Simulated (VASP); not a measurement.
# CrB4 (Immm) in VASP: further runs

Runs on CrB4. Level: r2SCAN. Tasks: single point.

Program: VASP 6.6.1. These are calculated values, not measurements. Logs are shortened: lines on timing, memory, paths and dates and some standing lists are left out, and cuts for length are marked.

## Step 1: The cell of the first run

It takes space group Immm (No. 71, orthorhombic). Conventional cell: a = 2.921 Å, b = 4.832 Å, c = 5.529 Å, α = 90.00°, β = 90.00°, γ = 90.00°. Cr (site symmetry mmm) has 12 B at 2.11 to 2.25 Å within 2.8 Å. Within 2.3 Å of B (site symmetry m) lie 4 B at 1.75 to 1.90 Å and 3 Cr at 2.11 to 2.25 Å.

## Step 2: Single point, r2SCAN (7.80 Å³/atom)

POSCAR reads:

```
CrB4
1.0
   -1.4604087444      2.4158240718      2.7643586717
    1.4604087444     -2.4158240718      2.7643586717
    1.4604087444      2.4158240718     -2.7643586717
Cr B
1 4
Direct
    0.0000000000      0.0000000000      0.0000000000
    0.8551982964      0.6584957537      0.1967025427
    0.1448017036      0.3415042463      0.8032974573
    0.5382067890      0.3415042463      0.1967025427
    0.4617932110      0.6584957537      0.8032974573
```

INCAR.step1 reads:

```
  PREC = Accurate
  ENCUT = 520
  ISMEAR = 0
  SIGMA = 0.1
  LREAL = False
  LASPH = True
  NELM = 100
  NBANDS = 20
  GGA = PE
  ALGO = Normal
  EDIFF = 1E-4
  LWAVE = True
  LCHARG = False
```

INCAR.step2 reads:

```
  PREC = Accurate
  ENCUT = 520
  EDIFF = 1E-7
  ISMEAR = 0
  SIGMA = 0.1
  LREAL = False
  LASPH = True
  NELM = 100
  ALGO = Normal
  ISIF = 2
  LWAVE = False
  LCHARG = True
  METAGGA = R2SCAN
  LMIXTAU = True
  LELF = True
  LVHAR = True
  NBANDS = 20
  ISTART = 1
```

KPOINTS reads:

```
Automatic mesh
0
Gamma
  14 14 14
```

Potentials or basis: VASP PAW PBE potentials, release 64 (Cr_pv, B).

On the command line:

```console
$ cat potpaw_PBE.64/Cr_pv/POTCAR potpaw_PBE.64/B/POTCAR > POTCAR
$ cp INCAR.step1 INCAR
$ mpirun -np 1 vasp_std > vasp.out
$ cp INCAR.step2 INCAR
$ mpirun -np 1 vasp_std > vasp.out
```

OUTCAR:

```text
PREC = Accurate
   ENCUT = 520
   EDIFF = 1E-7
   ISMEAR = 0
   LREAL = False
   LASPH = True
   NELM = 100
   ISIF = 2
   METAGGA = R2SCAN
   ISTART = 1

 ion  position               nearest neighbor table
   1  0.000  0.000  0.000-   4 2.11   5 2.11   3 2.11   2 2.11   2 2.25   3 2.25   5 2.25   5 2.25
                             4 2.25   4 2.25   2 2.25   3 2.25
   2  0.855  0.658  0.197-   4 1.75   3 1.85   3 1.85   5 1.90   1 2.11   1 2.25   1 2.25
   3  0.145  0.342  0.803-   5 1.75   2 1.85   2 1.85   4 1.90   1 2.11   1 2.25   1 2.25
   4  0.538  0.342  0.197-   2 1.75   5 1.85   5 1.85   3 1.90   1 2.11   1 2.25   1 2.25
   5  0.462  0.658  0.803-   3 1.75   4 1.85   4 1.85   2 1.90   1 2.11   1 2.25   1 2.25

  LATTYP: Found a body centered orthorhombic cell.
 ALAT       =     2.9208174888
 B/A-ratio  =     1.6542109057
 C/A-ratio  =     1.8928664200

  Lattice vectors:

 A1 = (  -1.4604087444,   2.4158240718,   2.7643586717)
 A2 = (   1.4604087444,  -2.4158240718,   2.7643586717)
 A3 = (   1.4604087444,   2.4158240718,  -2.7643586717)

Analysis of symmetry for initial positions (statically):
=====================================================================
 Subroutine PRICEL returns:
 Original cell was already a primitive cell.

 Routine SETGRP: Setting up the symmetry group for a
 body centered orthorhombic supercell.

 Subroutine GETGRP returns: Found  8 space group operations
 (whereof  8 operations were pure point group operations)
 out of a pool of  8 trial point group operations.

The static configuration has the point symmetry D_2h.

Analysis of symmetry for dynamics (positions and initial velocities):
=====================================================================
 Subroutine PRICEL returns:
 Original cell was already a primitive cell.

 Routine SETGRP: Setting up the symmetry group for a
 body centered orthorhombic supercell.

 Subroutine GETGRP returns: Found  8 space group operations
 (whereof  8 operations were pure point group operations)
 out of a pool of  8 trial point group operations.

The dynamic configuration has the point symmetry D_2h.

 Subroutine INISYM returns: Found  8 space group operations
 (whereof  8 operations are pure point group operations),
 and found     1 'primitive' translations

----------------------------------------------------------------------------------------

                                     Primitive cell

  volume of cell :      39.0116

  direct lattice vectors                    reciprocal lattice vectors
    -1.460408744  2.415824072  2.764358672     0.000000000  0.206968713  0.180873779
     1.460408744 -2.415824072  2.764358672     0.342369903  0.000000000  0.180873779
     1.460408744  2.415824072 -2.764358672     0.342369903  0.206968713  0.000000000

  length of vectors
     3.951035119  3.951035119  3.951035119     0.274866099  0.387211150  0.400066493

  position of ions in fractional coordinates (direct lattice)
     0.000000000  0.000000000  0.000000000
     0.855198296  0.658495754  0.196702543
     0.144801704  0.341504246  0.803297457
     0.538206789  0.341504246  0.196702543
     0.461793211  0.658495754  0.803297457

  ion indices of the primitive-cell ions
   primitive index   ion index
                 1           1
                 2           2
                 3           3
                 4           4
                 5           5

----------------------------------------------------------------------------------------

 KPOINTS: Automatic mesh

Automatic generation of k-mesh.
 Grid dimensions read from file:
 generate k-points for:   14   14   14

 Generating k-lattice:

  Cartesian coordinates                     Fractional coordinates (reciprocal lattice)
     0.000000000  0.014783480  0.012919556     0.071428571  0.000000000  0.000000000
     0.024454993  0.000000000  0.012919556     0.000000000  0.071428571 -0.000000000
     0.024454993  0.014783480  0.000000000     0.000000000 -0.000000000  0.071428571

  Length of vectors
     0.019633293  0.027657939  0.028576178

  Shift w.r.t. Gamma in fractional coordinates (k-lattice)
     0.000000000  0.000000000  0.000000000

 Subroutine IBZKPT returns following result:
 ===========================================

 Found    428 irreducible k-points:

 Following reciprocal coordinates:
            Coordinates               Weight
  0.000000  0.000000  0.000000      1.000000
  0.071429  0.000000  0.000000      4.000000
  0.142857 -0.000000  0.000000      4.000000
  0.214286  0.000000 -0.000000      4.000000
  0.285714 -0.000000  0.000000      4.000000
  0.357143  0.000000 -0.000000      4.000000
[... 16 lines left out ...]
  0.000000  0.142857  0.000000      4.000000
  0.071429  0.142857  0.000000      8.000000
 [... further k-points ...]
   k-points           NKPTS =    428   k-points in BZ     NKDIM =    428   number of bands    NBANDS=     20
   number of dos      NEDOS =    301   number of ions     NIONS =      5
   total plane-waves  NPLWV =  27000
   dimension x,y,z NGX =    30 NGY =   30 NGZ =   30
   dimension x,y,z NGXF=    60 NGYF=   60 NGZF=   60
   ions per type =               1   4
   NGX,Y,Z   is equivalent  to a cutoff of  12.62, 12.62, 12.62 a.u.
   NGXF,Y,Z  is equivalent  to a cutoff of  25.25, 25.25, 25.25 a.u.
 SYSTEM =  unknown system
   PREC   = accura    normal or accurate (medium, high low for compatibility)
   ISTART =      1    job   : 0-new  1-cont  2-samecut
   ICHARG =      0    charge: 1-file 2-atom 10-const
   ISPIN  =      1    spin polarized calculation?
   LNONCOLLINEAR =      F non collinear calculations
   LSORBIT =      F    spin-orbit coupling
   LASPH  =      T    aspherical Exc in radial PAW
   ENCUT  =  520.0 eV  38.22 Ry    6.18 a.u.   7.35  7.35  7.35*2*pi/ulx,y,z
   NELM   =    100;   NELMIN=  2; NELMDL=  0     # of ELM steps
   EDIFF  = 0.1E-06   stopping-criterion for ELM
   LREAL  =      F    real-space projection
   EDIFFG = 0.1E-05   stopping-criterion for IOM
   NSW    =      0    number of steps for IOM
   IBRION =     -1    ionic relax: 0-MD 1-quasi-New 2-CG
   NFREE  =      0    steps in history (QN), initial steepest desc. (CG)
   ISIF   =      2    stress and relaxation
   ISYM   =      2    0-nonsym 1-usesym 2-fastsym
   POTIM  = 0.5000    time-step for ionic-motion
   TEBEG  =    0.0;   TEEND  =   0.0 temperature during run
   PSTRESS=    0.0 pullay stress
   NELECT =      24.0000    total number of electrons
   NUPDOWN=      -1.0000    fix difference up-down
   EMIN   =  10.00;   EMAX   =-10.00  energy-range for DOS
   EFERMI =   0.00;   METHOD = LEGACY
   ISMEAR =     0;   SIGMA  =   0.10  broadening in eV -4-tet -1-fermi 0-gaus
   EFERMI_NEDOS =   21; number of points for ismear=-14 and -15
   IALGO  =     38    algorithm
   IMIX   =      4    mixing-type and parameters
     AMIX     =   0.40;   BMIX     =  1.00
     AMIX_MAG =   1.60;   BMIX_MAG =  1.00
  volume/ion in A,a.u.               =       7.80        52.65
  Fermi-wavevector in a.u.,A,eV,Ry     =   1.392346  2.631153 26.376631  1.938628
  Thomas-Fermi vector in A             =   2.516098
   LORBIT       =      0    0 simple, 1 ext, 2 COOP (PROOUT), +10 PAW based schemes
   METAGGA = R2SCAN    functional components
   LHFCALC =     F    Hartree Fock is set to
   AEXX    =    0.0000 exact exchange contribution
   IVDW    =     0    specifies the selected vdW correction
   LEPSILON=     F    determine dielectric tensor
   LRPA    =     F    only Hartree local field effects (RPA)
 non-spin polarized calculation
 Gauss-broadening in eV      SIGMA  =   0.10
  energy-cutoff  :      520.00
  volume of cell :       39.01
 maximum number of plane-waves:      1079
 NGX is ok and might be reduce to    30
   NGX = 15   NGY = 15   NGZ = 15

 number of electron      24.0000000 magnetization

 Free energy of the ion-electron system (eV)
  ---------------------------------------------------
  ext. energy  EPLUGINS =         0.00000000
  ---------------------------------------------------
  free energy    TOTEN  =       -45.63035314 eV

  energy without entropy =      -45.62753136  energy(sigma->0) =      -45.62894225

 E-fermi :   8.0469     XC(G=0): -13.4378

 val. band max:        8.0416249425   @ k =   0.5000   0.0000   0.0000
 cond. band min:       8.0560897135   @ k =  -0.2857  -0.4286   0.2143
 fundamental gap:      0.0144647710
 Fermi energy:         8.0469157745

 k-point     1 :       0.0000    0.0000    0.0000
  band No.  band energies     occupation
      1     -36.6406      2.00000
      2     -36.6329      2.00000
      3     -36.5964      2.00000
      4      -7.0142      2.00000
      5      -0.3708      2.00000
      6       1.8443      2.00000
[... 12 lines left out ...]
     19      13.2399      0.00000
     20      14.1276      0.00000

 k-point     2 :       0.0714    0.0000    0.0000
  band No.  band energies     occupation
      1     -36.6406      2.00000
      2     -36.6331      2.00000
      3     -36.5967      2.00000
      4      -6.9618      2.00000
      5      -0.5029      2.00000
      6       1.7203      2.00000
[... 12 lines left out ...]
     19      13.6150      0.00000
     20      14.2734      0.00000

 k-point     3 :       0.1429   -0.0000    0.0000
  band No.  band energies     occupation
      1     -36.6408      2.00000
      2     -36.6338      2.00000
      3     -36.5975      2.00000
      4      -6.8050      2.00000
      5      -0.9153      2.00000
      6       1.5270      2.00000
[... 12 lines left out ...]
     19      13.8795      0.00000
     20      14.7136      0.00000

 k-point     4 :       0.2143    0.0000   -0.0000
  band No.  band energies     occupation
      1     -36.6411      2.00000
      2     -36.6347      2.00000
      3     -36.5986      2.00000
      4      -6.5462      2.00000
      5      -1.5610      2.00000
      6       1.4672      2.00000
[... 12 lines left out ...]
     19      14.2141      0.00000
     20      15.1776      0.00000

 k-point     5 :       0.2857   -0.0000    0.0000
  band No.  band energies     occupation
      1     -36.6415      2.00000
      2     -36.6358      2.00000
      3     -36.5998      2.00000
      4      -6.1890      2.00000
      5      -2.3183      2.00000
      6       1.5297      2.00000
[... 12 lines left out ...]
     19      15.0482      0.00000
     20      15.4171      0.00000

 k-point     6 :       0.3571    0.0000   -0.0000
  band No.  band energies     occupation
      1     -36.6418      2.00000
      2     -36.6369      2.00000
      3     -36.6007      2.00000
      4      -5.7395      2.00000
      5      -3.0932      2.00000
      6       1.6444      2.00000
[... 12 lines left out ...]
     19      15.4415      0.00000
     20      15.9835      0.00000

 k-point     7 :       0.4286    0.0000   -0.0000
  band No.  band energies     occupation
      1     -36.6420      2.00000
      2     -36.6377      2.00000
      3     -36.6014      2.00000
      4      -5.2107      2.00000
      5      -3.8294      2.00000
      6       1.7477      2.00000
[... 12 lines left out ...]
     19      15.3848      0.00000
     20      16.6148      0.00000
[... 277 lines left out ...]
 k-point    20 :      -0.2143    0.0714    0.0000
  band No.  band energies     occupation
      1     -36.6484      2.00000
      2     -36.6334      2.00000
      3     -36.5974      2.00000
      4      -6.5813      2.00000
      5      -1.2154      2.00000
      6       1.1214      2.00000
[... 12 lines left out ...]
     19      14.0204      0.00000
     20      14.9921      0.00000

 k-point    21 :      -0.1429    0.0714   -0.0000
  band No.  band energies     occupation
      1     -36.6481      2.00000
      2     -36.6326      2.00000
      3     -36.5964      2.00000
      4      -6.7950      2.00000
      5      -0.6740      2.00000
      6       1.3087      2.00000
[... 12 lines left out ...]
     19      13.7778      0.00000
     20      14.5431      0.00000

 k-point    22 :      -0.0714    0.0714   -0.0000
  band No.  band energies     occupation
      1     -36.6480      2.00000
      2     -36.6322      2.00000
      3     -36.5959      2.00000
      4      -6.9060      2.00000
      5      -0.3896      2.00000
      6       1.6331      2.00000
[... 12 lines left out ...]
     19      13.4682      0.00000
     20      14.3404      0.00000

 k-point    23 :       0.0000    0.1429    0.0000
  band No.  band energies     occupation
      1     -36.6687      2.00000
      2     -36.6300      2.00000
      3     -36.5945      2.00000
      4      -6.6107      2.00000
      5      -0.3082      2.00000
      6       1.9682      2.00000
[... 12 lines left out ...]
     19      14.7811      0.00000
     20      14.7897      0.00000

 k-point    24 :       0.0714    0.1429    0.0000
  band No.  band energies     occupation
      1     -36.6689      2.00000
      2     -36.6305      2.00000
      3     -36.5952      2.00000
      4      -6.4697      2.00000
      5      -0.6162      2.00000
      6       1.9405      2.00000
[... 12 lines left out ...]
     19      14.7923      0.00000
     20      15.3634      0.00000

 [... further k-points ...]
[... 5 lines left out ...]
  --------------------------------------------------------------------------------------
  -------------------------------------------------------------------------------------
  Total       -3.4999989     -3.5250403     -3.4845013     -0.0000000      0.0000000      0.0000000
  in kB     -143.7422286   -144.7706589   -143.1057567     -0.0000000      0.0000000      0.0000000
  external PRESSURE =    -143.8728814 kB  Pullay stress =       0.0000000 kB

 VOLUME and BASIS-vectors are now :
 -----------------------------------------------------------------------------
  energy-cutoff  :      520.00
  volume of cell :       39.01
      direct lattice vectors                 reciprocal lattice vectors
    -1.460408744  2.415824072  2.764358672     0.000000000  0.206968713  0.180873779
     1.460408744 -2.415824072  2.764358672     0.342369903  0.000000000  0.180873779
     1.460408744  2.415824072 -2.764358672     0.342369903  0.206968713  0.000000000

 POSITION                                       TOTAL-FORCE (eV/Angst)
 -----------------------------------------------------------------------------------
      0.00000      0.00000      0.00000        -0.000000     -0.000000      0.000000
      0.00000      0.95040      3.64064         0.000000      0.003741      0.008052
      1.46041      1.46543     -0.87628         0.000000     -0.003741     -0.008052
     -0.00000      0.95040      1.88808        -0.000000      0.003741     -0.008052
      1.46041      1.46543      0.87628         0.000000     -0.003741      0.008052
 -----------------------------------------------------------------------------------
    total drift:                               -0.000000     -0.000000      0.000000

  FREE ENERGIE OF THE ION-ELECTRON SYSTEM (eV)
  ---------------------------------------------------
  free  energy   TOTEN  =       -45.6303531389 eV

  energy  without entropy=      -45.6275313578  energy(sigma->0) =      -45.62894225
```

Run time: 13 min. Hardware: 1 thread of Intel Xeon 6975P-C (Granite Rapids), shared host; peak memory 0.42 GiB.

What came out:

```
Free energy            : -45.6304 eV
Pressure               : -14.4 GPa
Largest force          : 0.009 eV/Å
Band gap on the k mesh : zero (bands 12 and 13 overlap by 0.48 eV)
```

Forces on the atoms (eV/Å):
```
Cr   0.000  0.000  0.000
B    0.000  0.004  0.008
B    0.000 -0.004 -0.008
B    0.000  0.004 -0.008
B    0.000 -0.004  0.008
```

Levels at points of the mesh, in eV from the Fermi level:
```
           k point  band 8  band 9  band 10  band 11  band 12  band 13  band 14  band 15  band 16  band 17
(0.00, 0.00, 0.00)   -4.78   -4.21    -2.71    -2.47    -0.70     3.25     3.73     3.94     4.35     4.62
(0.50, 0.00, 0.00)   -3.44   -3.11    -2.84    -1.86    -0.20    -0.01     2.70     3.64     3.73     4.07
(0.00, 0.50, 0.00)   -5.15   -4.48    -4.07    -3.73    -1.78     1.53     2.84     3.06     3.42     3.73
(0.50, 0.50, 0.00)   -6.02   -4.57    -4.34    -1.70    -0.35     1.06     1.59     2.89     3.74     4.47
(0.50, 0.50, 0.50)   -2.44   -2.12    -1.67    -0.67    -0.02     0.20     0.74     2.75     3.47     3.76
```

Caveat: the cell stands under tension; the PAW data sets were made with another functional, which shifts forces and pressure a little; the run has no spin polarisation. Spin polarisation is off, so any magnetic state and its effect on volume and gap are missing.

## Step 3: Single point, r2SCAN (8.10 Å³/atom)

This run uses another cell than the first one, of 8.10 Å³/atom.

POSCAR reads:

```
CrB4
1.0
   -1.4835088455      2.4492520544      2.7854625207
    1.4835088455     -2.4492520544      2.7854625207
    1.4835088455      2.4492520544     -2.7854625207
Cr B
1 4
Direct
    0.0000000000      0.0000000000      0.0000000000
    0.8560743590      0.6589306868      0.1971436723
    0.1439256410      0.3410693132      0.8028563277
    0.5382129855      0.3410693132      0.1971436723
    0.4617870145      0.6589306868      0.8028563277
```

INCAR.step1 reads:

```
SYSTEM = CrB4
PREC = Accurate ; ENCUT = 520
ISMEAR = 0 ; SIGMA = 0.1
LREAL = .FALSE. ; LASPH = .TRUE.
NELM = 100 ; NBANDS = 20
GGA = PE ; ALGO = Normal
EDIFF = 1E-4 ; LWAVE = .TRUE.
LCHARG = .FALSE.
```

INCAR.step2 reads:

```
SYSTEM = CrB4
PREC = Accurate ; ENCUT = 520
EDIFF = 1E-6 ; ISMEAR = 0
SIGMA = 0.1 ; LREAL = .FALSE.
LASPH = .TRUE. ; NELM = 100
ALGO = Normal ; ISIF = 2
LWAVE = .FALSE. ; LCHARG = .FALSE.
METAGGA = R2SCAN ; LMIXTAU = .TRUE.
NBANDS = 20 ; ISTART = 1
```

KPOINTS reads:

```
Automatic mesh
0
G
  14 14 14
  0 0 0
```

Potentials or basis: VASP PAW PBE potentials, release 64 (Cr_pv, B).

On the command line:

```console
$ cat potpaw_PBE.64/Cr_pv/POTCAR potpaw_PBE.64/B/POTCAR > POTCAR
$ cp INCAR.step1 INCAR
$ mpirun -np 1 vasp_std > vasp.out
$ cp INCAR.step2 INCAR
$ mpirun -np 1 vasp_std > vasp.out
```

Wall time 11 min (1 thread of Intel Xeon 6975P-C (Granite Rapids), shared host); peak memory 0.42 GiB.

The run converged. Its results:

| Quantity | Value |
| --- | --- |
| Free energy | -45.4634 eV |
| Pressure | -22.0 GPa |
| Largest force | 0.011 eV/Å |
| Band gap on the k mesh | zero (bands 12 and 13 overlap by 0.46 eV) |

Forces on the atoms (eV/Å):
```
Cr   0.000  0.000  0.000
B    0.000  0.005  0.009
B    0.000 -0.005 -0.009
B    0.000  0.005 -0.009
B    0.000 -0.005  0.009
```

Stress tensor (GPa, compression positive):
```
-21.96   0.00   0.00
  0.00 -22.02   0.00
  0.00   0.00 -21.89
```

Levels at points of the mesh, in eV from the Fermi level:
| k point | band 9 | band 10 | band 11 | band 12 | band 13 | band 14 | band 15 | band 16 |
| --- | --- | --- | --- | --- | --- | --- | --- | --- |
| (0.00, 0.00, 0.00) | -3.99 | -2.66 | -2.41 | -0.66 | 3.11 | 3.64 | 3.79 | 4.14 |
| (0.50, 0.00, 0.00) | -3.03 | -2.76 | -1.76 | -0.19 | -0.07 | 2.59 | 3.49 | 3.64 |
| (0.00, 0.50, 0.00) | -4.30 | -3.91 | -3.62 | -1.65 | 1.43 | 2.64 | 2.99 | 3.31 |
| (0.50, 0.50, 0.00) | -4.44 | -4.17 | -1.60 | -0.29 | 1.10 | 1.49 | 2.78 | 3.65 |
| (0.50, 0.50, 0.50) | -2.02 | -1.59 | -0.63 | -0.02 | 0.25 | 0.73 | 2.61 | 3.48 |

Caveat: the cell stands under tension; the PAW data sets were made with another functional, which shifts forces and pressure a little; the run has no spin polarisation. Spin polarisation is off, so any magnetic state and its effect on volume and gap are missing.
